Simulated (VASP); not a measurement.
# Cu3Pd (Pm-3m) in VASP: notebook

The runs below take Cu3Pd through relaxation of the atoms, with r2SCAN.

Program: VASP 6.6.1. These are calculated values, not measurements. Logs are shortened: lines on timing, memory, paths and dates and some standing lists are left out, and cuts for length are marked.

**1. The cell of the first run**

Symmetry: Pm-3m, No. 221, cubic system. Conventional cell: a = 3.700 Å, b = 3.700 Å, c = 3.700 Å, α = 90.00°, β = 90.00°, γ = 90.00°. Cu (site symmetry 4/mmm) has 8 Cu at 2.62 Å and 4 Pd at 2.62 Å within 3.5 Å. Within 3.5 Å of Pd (site symmetry m-3m) lie 12 Cu at 2.62 Å.

**2. Relaxation of the atoms, r2SCAN**

File POSCAR:

```
Cu3Pd
1.0
    3.7001186300      0.0000000000      0.0000000000
    0.0000000000      3.7001186300      0.0000000000
    0.0000000000      0.0000000000      3.7001186300
Cu Pd
3 1
Direct
    0.0000000000      0.5000000000      0.5000000000
    0.5000000000      0.0000000000      0.5000000000
    0.5000000000      0.5000000000      0.0000000000
    0.0000000000      0.0000000000      0.0000000000
```

File INCAR.step1:

```
SYSTEM = Cu3Pd
  PREC = Accurate
  ENCUT = 520
  ISMEAR = -1
  SIGMA = 0.1
  LREAL = .FALSE.
  LASPH = .TRUE.
  NELM = 60
  GGA = PE
  ALGO = Normal
  EDIFF = 1E-4
  LWAVE = .TRUE.
  LCHARG = .FALSE.
```

File INCAR.step2:

```
SYSTEM = Cu3Pd
  PREC = Accurate
  ENCUT = 520
  EDIFF = 1E-6
  ISMEAR = -1
  SIGMA = 0.1
  LREAL = .FALSE.
  LASPH = .TRUE.
  NELM = 60
  ALGO = Normal
  ISIF = 2
  LWAVE = .FALSE.
  LCHARG = .FALSE.
  METAGGA = R2SCAN
  LMIXTAU = .TRUE.
  IBRION = 2
  NSW = 50
  EDIFFG = -0.01
  ISTART = 1
```

File KPOINTS:

```
Automatic mesh
0
G
  9 9 9
  0 0 0
```

Potentials or basis: VASP PAW PBE potentials, release 64 (Cu, Pd).

Launch:

```
> cat potpaw_PBE.64/Cu/POTCAR potpaw_PBE.64/Pd/POTCAR > POTCAR
> cp INCAR.step1 INCAR
> mpirun -np 1 vasp_std > vasp.out
> cp INCAR.step2 INCAR
> mpirun -np 1 vasp_std > vasp.out
```

OUTCAR:

```text
SYSTEM = Cu3Pd
   PREC = Accurate
   ENCUT = 520
   EDIFF = 1E-6
   ISMEAR = -1
   LREAL = .FALSE.
   LASPH = .TRUE.
   NELM = 60
   ISIF = 2
   METAGGA = R2SCAN
   IBRION = 2
   NSW = 50
   EDIFFG = -0.01
   ISTART = 1

 ion  position               nearest neighbor table
   1  0.000  0.500  0.500-   2 2.62   3 2.62   4 2.62   3 2.62   4 2.62   2 2.62   4 2.62   4 2.62
                             2 2.62   3 2.62   3 2.62   2 2.62
   2  0.500  0.000  0.500-   1 2.62   3 2.62   4 2.62   3 2.62   4 2.62   1 2.62   3 2.62   3 2.62
                             1 2.62   4 2.62   4 2.62   1 2.62
   3  0.500  0.500  0.000-   1 2.62   2 2.62   4 2.62   1 2.62   2 2.62   2 2.62   4 2.62   2 2.62
                             1 2.62   4 2.62   1 2.62   4 2.62
   4  0.000  0.000  0.000-   1 2.62   2 2.62   3 2.62   1 2.62   2 2.62   1 2.62   3 2.62   1 2.62
                             2 2.62   3 2.62   2 2.62   3 2.62

  LATTYP: Found a simple cubic cell.
 ALAT       =     3.7001186300

  Lattice vectors:

 A1 = (   3.7001186300,   0.0000000000,   0.0000000000)
 A2 = (   0.0000000000,   3.7001186300,   0.0000000000)
 A3 = (   0.0000000000,   0.0000000000,   3.7001186300)

Analysis of symmetry for initial positions (statically):
=====================================================================
 Subroutine PRICEL returns:
 Original cell was already a primitive cell.

 Routine SETGRP: Setting up the symmetry group for a
 simple cubic supercell.

 Subroutine GETGRP returns: Found 48 space group operations
 (whereof 48 operations were pure point group operations)
 out of a pool of 48 trial point group operations.

The static configuration has the point symmetry O_h .

Analysis of symmetry for dynamics (positions and initial velocities):
=====================================================================
 Subroutine PRICEL returns:
 Original cell was already a primitive cell.

 Routine SETGRP: Setting up the symmetry group for a
 simple cubic supercell.

 Subroutine GETGRP returns: Found 48 space group operations
 (whereof 48 operations were pure point group operations)
 out of a pool of 48 trial point group operations.

The dynamic configuration has the point symmetry O_h .

 Subroutine INISYM returns: Found 48 space group operations
 (whereof 48 operations are pure point group operations),
 and found     1 'primitive' translations

----------------------------------------------------------------------------------------

                                     Primitive cell

  volume of cell :      50.6579

  direct lattice vectors                    reciprocal lattice vectors
     3.700118630  0.000000000  0.000000000     0.270261605  0.000000000  0.000000000
     0.000000000  3.700118630  0.000000000     0.000000000  0.270261605  0.000000000
     0.000000000  0.000000000  3.700118630     0.000000000  0.000000000  0.270261605

  length of vectors
     3.700118630  3.700118630  3.700118630     0.270261605  0.270261605  0.270261605

  position of ions in fractional coordinates (direct lattice)
     0.000000000  0.500000000  0.500000000
     0.500000000  0.000000000  0.500000000
     0.500000000  0.500000000  0.000000000
     0.000000000  0.000000000  0.000000000

  ion indices of the primitive-cell ions
   primitive index   ion index
                 1           1
                 2           2
                 3           3
                 4           4

----------------------------------------------------------------------------------------

 KPOINTS: Automatic mesh

Automatic generation of k-mesh.
 Grid dimensions read from file:
 generate k-points for:    9    9    9

 Generating k-lattice:

  Cartesian coordinates                     Fractional coordinates (reciprocal lattice)
     0.030029067  0.000000000  0.000000000     0.111111111  0.000000000  0.000000000
     0.000000000  0.030029067  0.000000000     0.000000000  0.111111111  0.000000000
     0.000000000  0.000000000  0.030029067     0.000000000  0.000000000  0.111111111

  Length of vectors
     0.030029067  0.030029067  0.030029067

  Shift w.r.t. Gamma in fractional coordinates (k-lattice)
     0.000000000  0.000000000  0.000000000

 Subroutine IBZKPT returns following result:
 ===========================================

 Found     35 irreducible k-points:

 Following reciprocal coordinates:
            Coordinates               Weight
  0.000000  0.000000  0.000000      1.000000
  0.111111  0.000000  0.000000      6.000000
  0.222222  0.000000  0.000000      6.000000
  0.333333  0.000000  0.000000      6.000000
  0.444444  0.000000  0.000000      6.000000
  0.111111  0.111111  0.000000     12.000000
[... 16 lines left out ...]
  0.333333  0.333333  0.111111     24.000000
  0.444444  0.333333  0.111111     48.000000
 [... further k-points ...]
   k-points           NKPTS =     35   k-points in BZ     NKDIM =     35   number of bands    NBANDS=     25
   number of dos      NEDOS =    301   number of ions     NIONS =      4
   total plane-waves  NPLWV =  21952
   dimension x,y,z NGX =    28 NGY =   28 NGZ =   28
   dimension x,y,z NGXF=    56 NGYF=   56 NGZF=   56
   ions per type =               3   1
   NGX,Y,Z   is equivalent  to a cutoff of  12.58, 12.58, 12.58 a.u.
   NGXF,Y,Z  is equivalent  to a cutoff of  25.16, 25.16, 25.16 a.u.
 SYSTEM =  Cu3Pd
   PREC   = accura    normal or accurate (medium, high low for compatibility)
   ISTART =      1    job   : 0-new  1-cont  2-samecut
   ICHARG =      0    charge: 1-file 2-atom 10-const
   ISPIN  =      1    spin polarized calculation?
   LNONCOLLINEAR =      F non collinear calculations
   LSORBIT =      F    spin-orbit coupling
   LASPH  =      T    aspherical Exc in radial PAW
   ENCUT  =  520.0 eV  38.22 Ry    6.18 a.u.   6.88  6.88  6.88*2*pi/ulx,y,z
   NELM   =     60;   NELMIN=  2; NELMDL=  0     # of ELM steps
   EDIFF  = 0.1E-05   stopping-criterion for ELM
   LREAL  =      F    real-space projection
   EDIFFG = -.1E-01   stopping-criterion for IOM
   NSW    =     50    number of steps for IOM
   IBRION =      2    ionic relax: 0-MD 1-quasi-New 2-CG
   NFREE  =      1    steps in history (QN), initial steepest desc. (CG)
   ISIF   =      2    stress and relaxation
   ISYM   =      2    0-nonsym 1-usesym 2-fastsym
   POTIM  = 0.5000    time-step for ionic-motion
   TEBEG  =    0.0;   TEEND  =   0.0 temperature during run
   PSTRESS=    0.0 pullay stress
   NELECT =      43.0000    total number of electrons
   NUPDOWN=      -1.0000    fix difference up-down
   EMIN   =  10.00;   EMAX   =-10.00  energy-range for DOS
   EFERMI =   0.00;   METHOD = LEGACY
   ISMEAR =    -1;   SIGMA  =   0.10  broadening in eV -4-tet -1-fermi 0-gaus
   EFERMI_NEDOS =   21; number of points for ismear=-14 and -15
   IALGO  =     38    algorithm
   IMIX   =      4    mixing-type and parameters
     AMIX     =   0.40;   BMIX     =  1.00
     AMIX_MAG =   1.60;   BMIX_MAG =  1.00
  volume/ion in A,a.u.               =      12.66        85.46
  Fermi-wavevector in a.u.,A,eV,Ry     =   1.550061  2.929190 32.690552  2.402688
  Thomas-Fermi vector in A             =   2.654778
   LORBIT       =      0    0 simple, 1 ext, 2 COOP (PROOUT), +10 PAW based schemes
   METAGGA = R2SCAN    functional components
   LHFCALC =     F    Hartree Fock is set to
   AEXX    =    0.0000 exact exchange contribution
   IVDW    =     0    specifies the selected vdW correction
   LEPSILON=     F    determine dielectric tensor
   LRPA    =     F    only Hartree local field effects (RPA)
 conjugate gradient relaxation of ions
 non-spin polarized calculation
  energy-cutoff  :      520.00
  volume of cell :       50.66
 maximum number of plane-waves:      1381
 NGX is ok and might be reduce to    28
   NGX = 13   NGY = 13   NGZ = 13

 number of electron      43.0000101 magnetization

 Free energy of the ion-electron system (eV)
  ---------------------------------------------------
  ext. energy  EPLUGINS =         0.00000000
  ---------------------------------------------------
  free energy    TOTEN  =       -55.85994939 eV

  energy without entropy =      -55.81558160  energy(sigma->0) =      -55.83776549

 E-fermi :   7.8202     XC(G=0): -13.7632

 val. band max:        7.6470980747   @ k =   0.4444   0.3333   0.2222
 cond. band min:       7.8319419011   @ k =   0.2222   0.0000   0.0000
 fundamental gap:      0.1848438264
 Fermi energy:         7.8201838314

 k-point     1 :       0.0000    0.0000    0.0000
  band No.  band energies     occupation
      1      -0.9591      2.00000
      2       2.5612      2.00000
      3       2.5612      2.00000
      4       3.3025      2.00000
      5       3.3025      2.00000
      6       3.3025      2.00000
[... 17 lines left out ...]
     24      10.0594      0.00000
     25      16.3535      0.00000

 k-point     2 :       0.1111    0.0000    0.0000
  band No.  band energies     occupation
      1      -0.8046      2.00000
      2       2.6244      2.00000
      3       2.6326      2.00000
      4       3.3467      2.00000
      5       3.3544      2.00000
      6       3.3544      2.00000
[... 17 lines left out ...]
     24      10.5204      0.00000
     25      16.4312      0.00000

 k-point     3 :       0.2222    0.0000    0.0000
  band No.  band energies     occupation
      1      -0.3505      2.00000
      2       2.7506      2.00000
      3       2.8280      2.00000
      4       3.4731      2.00000
      5       3.5096      2.00000
      6       3.5096      2.00000
[... 17 lines left out ...]
     24      11.5719      0.00000
     25      16.4255      0.00000

 k-point     4 :       0.3333    0.0000    0.0000
  band No.  band energies     occupation
      1       0.3705      2.00000
      2       2.7039      2.00000
      3       3.0846      2.00000
      4       3.6592      2.00000
      5       3.7630      2.00000
      6       3.7630      2.00000
[... 17 lines left out ...]
     24      12.8968      0.00000
     25      16.3729      0.00000

 k-point     5 :       0.4444    0.0000    0.0000
  band No.  band energies     occupation
      1       1.2783      2.00000
      2       2.1765      2.00000
      3       3.2817      2.00000
      4       3.8412      2.00000
      5       4.0715      2.00000
      6       4.0715      2.00000
[... 17 lines left out ...]
     24      14.3830      0.00000
     25      15.9957      0.00000

 k-point     6 :       0.1111    0.1111    0.0000
  band No.  band energies     occupation
      1      -0.6520      2.00000
      2       2.6962      2.00000
      3       2.6968      2.00000
      4       3.3792      2.00000
      5       3.4029      2.00000
      6       3.4152      2.00000
[... 17 lines left out ...]
     24      10.9205      0.00000
     25      16.4576      0.00000
[... 393 lines left out ...]
 k-point    21 :       0.3333    0.2222    0.1111
  band No.  band energies     occupation
      1       1.0163      2.00000
      2       3.0661      2.00000
      3       3.3261      2.00000
      4       3.7719      2.00000
      5       3.8212      2.00000
      6       3.9560      2.00000
[... 17 lines left out ...]
     24      12.5295      0.00000
     25      14.2740      0.00000

 k-point    22 :       0.4444    0.2222    0.1111
  band No.  band energies     occupation
      1       1.8185      2.00000
      2       2.6237      2.00000
      3       3.5808      2.00000
      4       3.7705      2.00000
      5       3.9849      2.00000
      6       4.2233      2.00000
[... 17 lines left out ...]
     24      12.4672      0.00000
     25      14.0319      0.00000

 k-point    23 :       0.3333    0.3333    0.1111
  band No.  band energies     occupation
      1       1.5873      2.00000
      2       3.2105      2.00000
      3       3.3612      2.00000
      4       3.8734      2.00000
      5       4.0643      2.00000
      6       4.0661      2.00000
[... 17 lines left out ...]
     24      12.1178      0.00000
     25      13.8517      0.00000

 k-point    24 :       0.4444    0.3333    0.1111
  band No.  band energies     occupation
      1       2.2230      2.00000
      2       2.9499      2.00000
      3       3.4612      2.00000
      4       3.8981      2.00000
      5       4.1383      2.00000
      6       4.3422      2.00000
[... 17 lines left out ...]
     24      10.8617      0.00000
     25      14.7170      0.00000

 [... further k-points ...]

------------------------ aborting loop because EDIFF is reached ----------------------------------------

  FORCE on cell =-STRESS in cart. coord.  units (eV):
  Direction    XX          YY          ZZ          XY          YZ          ZX
  --------------------------------------------------------------------------------------
  -------------------------------------------------------------------------------------
  Total       -0.8458275     -0.8458275     -0.8458275      0.0000000     -0.0000000     -0.0000000
  in kB      -26.7513350    -26.7513350    -26.7513350      0.0000000     -0.0000000     -0.0000000
  external PRESSURE =     -26.7513350 kB  Pullay stress =       0.0000000 kB

 VOLUME and BASIS-vectors are now :
 -----------------------------------------------------------------------------
  energy-cutoff  :      520.00
  volume of cell :       50.66
      direct lattice vectors                 reciprocal lattice vectors
     3.700118630  0.000000000  0.000000000     0.270261605  0.000000000  0.000000000
     0.000000000  3.700118630  0.000000000     0.000000000  0.270261605  0.000000000
     0.000000000  0.000000000  3.700118630     0.000000000  0.000000000  0.270261605

 POSITION                                       TOTAL-FORCE (eV/Angst)
 -----------------------------------------------------------------------------------
      0.00000      1.85006      1.85006         0.000000      0.000000      0.000000
      1.85006      0.00000      1.85006         0.000000      0.000000      0.000000
      1.85006      1.85006      0.00000         0.000000      0.000000      0.000000
      0.00000      0.00000      0.00000         0.000000      0.000000      0.000000
 -----------------------------------------------------------------------------------
    total drift:                                0.000000      0.000000      0.000000

  FREE ENERGIE OF THE ION-ELECTRON SYSTEM (eV)
  ---------------------------------------------------
  free  energy   TOTEN  =       -55.8599493875 eV

  energy  without entropy=      -55.8155816023  energy(sigma->0) =      -55.83776549

 reached required accuracy - stopping structural energy minimisation
```

It took 2 min on 1 thread of Intel Xeon Platinum 8375C at 2.90GHz (Ice Lake), shared host; peak memory 0.19 GiB.

What came out:

| Quantity | Value |
| --- | --- |
| Free energy | -55.8599 eV |
| Pressure after relaxing | -2.7 GPa |
| Band gap on the k mesh | zero (an odd number of electrons rules out a gap without spin polarisation) |

Final structure:
```yaml
crystal:
  lattice:
    - [3.70012, 0.00000, 0.00000]
    - [0.00000, 3.70012, 0.00000]
    - [0.00000, 0.00000, 3.70012]
  atoms:
    - { symbol: Cu, position: [0.00000, 0.50000, 0.50000] }
    - { symbol: Cu, position: [0.50000, 0.00000, 0.50000] }
    - { symbol: Cu, position: [0.50000, 0.50000, 0.00000] }
    - { symbol: Pd, position: [0.00000, 0.00000, 0.00000] }
```

Levels at points of the mesh, in eV from the Fermi level:
```tsv
k point	band 18	band 19	band 20	band 21	band 22	band 23	band 24	band 25
(0.00, 0.00, 0.00)	-0.95	-0.50	-0.50	-0.50	2.24	2.24	2.24	8.53
```

Caveat: the relaxation stopped at its first step, so nothing moved; the PAW data sets were made with another functional, which shifts forces and pressure a little.

**3. Relaxation of the atoms, r2SCAN**

This run uses another cell than the first one, of 11.67 Å³/atom.

File POSCAR:

```
Cu3Pd
1.0
    3.6007381700      0.0000000000      0.0000000000
    0.0000000000      3.6007381700      0.0000000000
    0.0000000000      0.0000000000      3.6007381700
Cu Pd
3 1
Direct
    0.0000000000      0.5000000000      0.5000000000
    0.5000000000      0.0000000000      0.5000000000
    0.5000000000      0.5000000000      0.0000000000
    0.0000000000      0.0000000000      0.0000000000
```

File INCAR.step1:

```
SYSTEM = Cu3Pd
ALGO = Normal ; EDIFF = 1E-4
ENCUT = 520 ; GGA = PE
ISMEAR = -1 ; LASPH = .True.
LCHARG = .False. ; LREAL = .False.
LWAVE = .True. ; NELM = 100
PREC = Accurate ; SIGMA = 0.1
```

File INCAR.step2:

```
SYSTEM = Cu3Pd
ALGO = Normal ; EDIFF = 1E-6
EDIFFG = -0.01 ; ENCUT = 520
IBRION = 2 ; ISIF = 2
ISMEAR = -1 ; ISTART = 1
LASPH = .True. ; LCHARG = .False.
LMIXTAU = .True. ; LREAL = .False.
LWAVE = .False. ; METAGGA = R2SCAN
NELM = 100 ; NSW = 50
PREC = Accurate ; SIGMA = 0.1
```

File KPOINTS:

```
k-points
0
Gamma
  9 9 9
  0 0 0
```

Potentials or basis: VASP PAW PBE potentials, release 64 (Cu, Pd).

Launch:

```
> cat potpaw_PBE.64/Cu/POTCAR potpaw_PBE.64/Pd/POTCAR > POTCAR
> cp INCAR.step1 INCAR
> mpirun -np 1 vasp_std > vasp.out
> cp INCAR.step2 INCAR
> mpirun -np 1 vasp_std > vasp.out
```

Wall time 3.7 min (1 thread of Intel Xeon 8481C, shared host); peak memory 0.19 GiB.

The run converged. Its results:

* Free energy: -55.7478 eV
* Pressure after relaxing: 12.7 GPa
* Band gap on the k mesh: zero (an odd number of electrons rules out a gap without spin polarisation)

Final structure:
```yaml
crystal:
  lattice:
    - [3.60074, 0.00000, 0.00000]
    - [0.00000, 3.60074, 0.00000]
    - [0.00000, 0.00000, 3.60074]
  atoms:
    - { symbol: Cu, position: [0.00000, 0.50000, 0.50000] }
    - { symbol: Cu, position: [0.50000, 0.00000, 0.50000] }
    - { symbol: Cu, position: [0.50000, 0.50000, 0.00000] }
    - { symbol: Pd, position: [0.00000, 0.00000, 0.00000] }
```

Levels at points of the mesh, in eV from the Fermi level:
```
           k point  band 18  band 19  band 20  band 21  band 22  band 23  band 24  band 25
(0.00, 0.00, 0.00)    -0.99    -0.48    -0.48    -0.48     2.20     2.20     2.20     9.10
```

Caveat: the relaxation stopped at its first step, so nothing moved; the PAW data sets were made with another functional, which shifts forces and pressure a little.

The gap in the log of VASP goes by the Fermi energy; the results here count the filled bands.